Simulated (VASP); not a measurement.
## TlInTe2: input slips in a phonon run and what they do

Aim: see how common mistakes in a phonon run show up, on TlInTe2. The starting structure is a measured crystal structure from the Crystallography Open Database.

Calculated with VASP 6.6.1; Kohn-Sham DFT with plane waves and PAW; LDA.

## (1) Set-up

Symmetry: I4/mcm, No. 140, tetragonal system. Conventional cell: a = 8.478 Å, b = 8.478 Å, c = 7.186 Å, α = 90.00°, β = 90.00°, γ = 90.00°. Tl has 2 Tl at 3.59 Å and 8 Te at 3.59 Å nearest. Nearest to Te lie 2 In at 2.81 Å and 4 Tl at 3.59 Å. Nearest to In lie 4 Te at 2.81 Å. Farther neighbours and most contacts between anions are not listed.

## (2) Reference modes

The cell comes from a relaxation at this level, not shown (242.62 Å³).

INCAR

```
SYSTEM = TlInTe2
PREC = Accurate
ENCUT = 450
EDIFF = 1E-08
NELM = 100
ISMEAR = 0
SIGMA = 0.03
LREAL = .FALSE.
ALGO = Normal
GGA = CA
NBANDS = 47
LORBIT = 11
LWAVE = .FALSE.
LCHARG = .FALSE.
KPAR = 8
IBRION = 6
NFREE = 2
POTIM = 0.015
NSW = 1
ISIF = 2
```

POSCAR

```
TlInTe2
1.0
   -4.1488824665      4.1488824665      3.5237705188
    4.1488824665     -4.1488824665      3.5237705188
    4.1488824665      4.1488824665     -3.5237705188
Tl Te In
2 4 2
Direct
    0.7500000000      0.7500000000      0.0000000000
    0.2500000000      0.2500000000      0.0000000000
    0.8138929757      0.6861070243      0.5000000000
    0.3138929757      0.8138929757      0.1277859516
    0.1861070243      0.3138929757      0.5000000000
    0.6861070243      0.1861070243      0.8722140484
    0.2500000000      0.7500000000      0.5000000000
    0.7500000000      0.2500000000      0.5000000000
```

KPOINTS

```
Automatic mesh
0
Gamma
4 4 4
0 0 0
```

The projector-augmented-wave data sets are Tl_d, Te and In_d (LDA family, release 64).

Launch:

```console
mpirun -np 8 vasp_std
```

Output:

```text
[banner, memory and clock lines left out]
running    8 mpi-ranks, on    1 nodes
 distrk:  each k-point on    1 cores,    8 groups
 distr:  one band on    1 cores,    1 groups

 POSCAR found type information on POSCAR TlTeIn
 POSCAR found :  3 types and       8 ions
|                                                                             |
|           W    W    AA    RRRRR   N    N  II  N    N   GGGG   !!!           |
|           W    W   A  A   R    R  NN   N  II  NN   N  G    G  !!!           |
|           W    W  A    A  R    R  N N  N  II  N N  N  G       !!!           |
|           W WW W  AAAAAA  RRRRR   N  N N  II  N  N N  G  GGG   !            |
|           WW  WW  A    A  R   R   N   NN  II  N   NN  G    G                |
|           W    W  A    A  R    R  N    N  II  N    N   GGGG   !!!           |
|                                                                             |
|     For optimal performance we recommend to set                             |
|       NCORE = 2 up to number-of-cores-per-socket                            |
|     NCORE specifies how many cores store one orbital (NPAR=cpu/NCORE).      |
|     This setting can greatly improve the performance of VASP for DFT.       |
|     The default, NCORE=1 might be grossly inefficient on modern             |
|     multi-core architectures or massively parallel machines. Do your        |
|     Unfortunately you need to use the default for GW and RPA                |
|     calculations (for HF NCORE is supported but not extensively tested      |
|     yet).                                                                   |
|                                                                             |

 LDA part: xc-table for (Slater(with rela. corr.)+CA(PZ))
 , standard interpolation
 POSCAR, INCAR and KPOINTS ok, starting setup
 FFT: planning ... GRIDC
 FFT: planning ... GRID_SOFT
 FFT: planning ... GRID
 WAVECAR not read
 entering main loop
       N       E                     dE             d eps       ncg     rms          rms(c)
DAV:   1     0.597057039396E+03    0.59706E+03   -0.31269E+04  1222   0.145E+03
DAV:   2     0.408430583864E+02   -0.55621E+03   -0.53744E+03  1244   0.370E+02
DAV:   3    -0.267311160303E+02   -0.67574E+02   -0.65151E+02  1481   0.136E+02
DAV:   4    -0.303283964975E+02   -0.35973E+01   -0.35807E+01  1493   0.294E+01
DAV:   5    -0.305021223709E+02   -0.17373E+00   -0.17369E+00  1791   0.724E+00    0.111E+01
DAV:   6    -0.300814853863E+02    0.42064E+00   -0.72399E-01  1655   0.809E+00    0.712E+00
DAV:   7    -0.300246329568E+02    0.56852E-01   -0.49827E-01  1771   0.369E+00    0.113E+00
DAV:   8    -0.300162821778E+02    0.83508E-02   -0.82816E-02  1570   0.207E+00    0.900E-01
DAV:   9    -0.300157881515E+02    0.49403E-03   -0.86063E-03  1488   0.394E-01    0.269E-01
DAV:  10    -0.300157578672E+02    0.30284E-04   -0.60498E-04  1731   0.172E-01    0.162E-01
DAV:  11    -0.300157580301E+02   -0.16289E-06   -0.15341E-04  1783   0.107E-01    0.421E-02
DAV:  12    -0.300157481297E+02    0.99004E-05   -0.31146E-05  1665   0.475E-02    0.173E-02
DAV:  13    -0.300157484012E+02   -0.27145E-06   -0.38109E-06  1483   0.739E-03    0.457E-03
DAV:  14    -0.300157483683E+02    0.32918E-07   -0.29204E-07  1865   0.331E-03    0.299E-03
DAV:  15    -0.300157483652E+02    0.31150E-08   -0.20675E-08  1045   0.726E-04
   1 F= -.30015748E+02 E0= -.30015748E+02  d E =-.127954E-12
[... from here on, the cycles between the ionic steps are left out ...]
   2 F= -.30015636E+02 E0= -.30015636E+02  d E =-.829534E-13
   3 F= -.30015636E+02 E0= -.30015636E+02  d E =-.614415E-13
   4 F= -.30015640E+02 E0= -.30015640E+02  d E =-.252842E-13
   5 F= -.30015640E+02 E0= -.30015640E+02  d E =-.238802E-13
   6 F= -.30015232E+02 E0= -.30015232E+02  d E =-.468818E-13
   7 F= -.30015245E+02 E0= -.30015245E+02  d E =-.969118E-13
   8 F= -.30015248E+02 E0= -.30015248E+02  d E =-.241048E-13
   9 F= -.30015248E+02 E0= -.30015248E+02  d E =-.268197E-13
  10 F= -.30015151E+02 E0= -.30015151E+02  d E =-.216605E-13
  11 F= -.30015151E+02 E0= -.30015151E+02  d E =-.240835E-13
  12 F= -.30014870E+02 E0= -.30014870E+02  d E =-.669798E-13
 Finite differences progress:
  Degree of freedom:   6/  6
  Displacement:        1/  2
  Total:              11/ 12
 bond charge predicted
       N       E                     dE             d eps       ncg     rms          rms(c)
DAV:   1    -0.300026963485E+02    0.12174E-01   -0.42053E+00  1991   0.592E+00    0.650E-01
DAV:   2    -0.300150507248E+02   -0.12354E-01   -0.13224E-01  2508   0.198E+00    0.215E-01
DAV:   3    -0.300149333885E+02    0.11734E-03   -0.19068E-03  2529   0.526E-01    0.163E-01
DAV:   4    -0.300148675075E+02    0.65881E-04   -0.29214E-04  2294   0.229E-01    0.847E-02
DAV:   5    -0.300148701551E+02   -0.26476E-05   -0.83200E-05  2445   0.483E-02    0.440E-02
DAV:   6    -0.300148697965E+02    0.35858E-06   -0.53601E-06  2428   0.249E-02    0.622E-03
DAV:   7    -0.300148698116E+02   -0.15106E-07   -0.13713E-06  2554   0.141E-02    0.347E-03
DAV:   8    -0.300148698343E+02   -0.22684E-07   -0.30768E-07  1912   0.382E-03    0.265E-03
DAV:   9    -0.300148698323E+02    0.20300E-08   -0.45042E-08  1418   0.216E-03
  13 F= -.30014870E+02 E0= -.30014870E+02  d E =-.664839E-13
 Finite differences progress:
  Degree of freedom:   6/  6
  Displacement:        2/  2
  Total:              12/ 12
```

Wall time 4.8 min (8 MPI ranks of Intel Xeon Platinum 8124M at 3.00GHz (Skylake/Cascade Lake), shared host); peak memory 4.3 GiB.

Lines that name or quote the potential files are left out of all logs, and their timing lines are given in words.

[end of part 1 of 3]

[Lines on the potential files, build, host, timing and source positions are cut from VASP's logs without a mark.]

[Logs are printed without paths, hosts, clocks, repeated set-up lines and the standing remarks that a program may print on its own settings, such as how far it seeks lower states.]

[Hosts, paths, dates, database ids (printed as entryN), source tags and the programs' standing remarks are cut or masked in the printed files.]
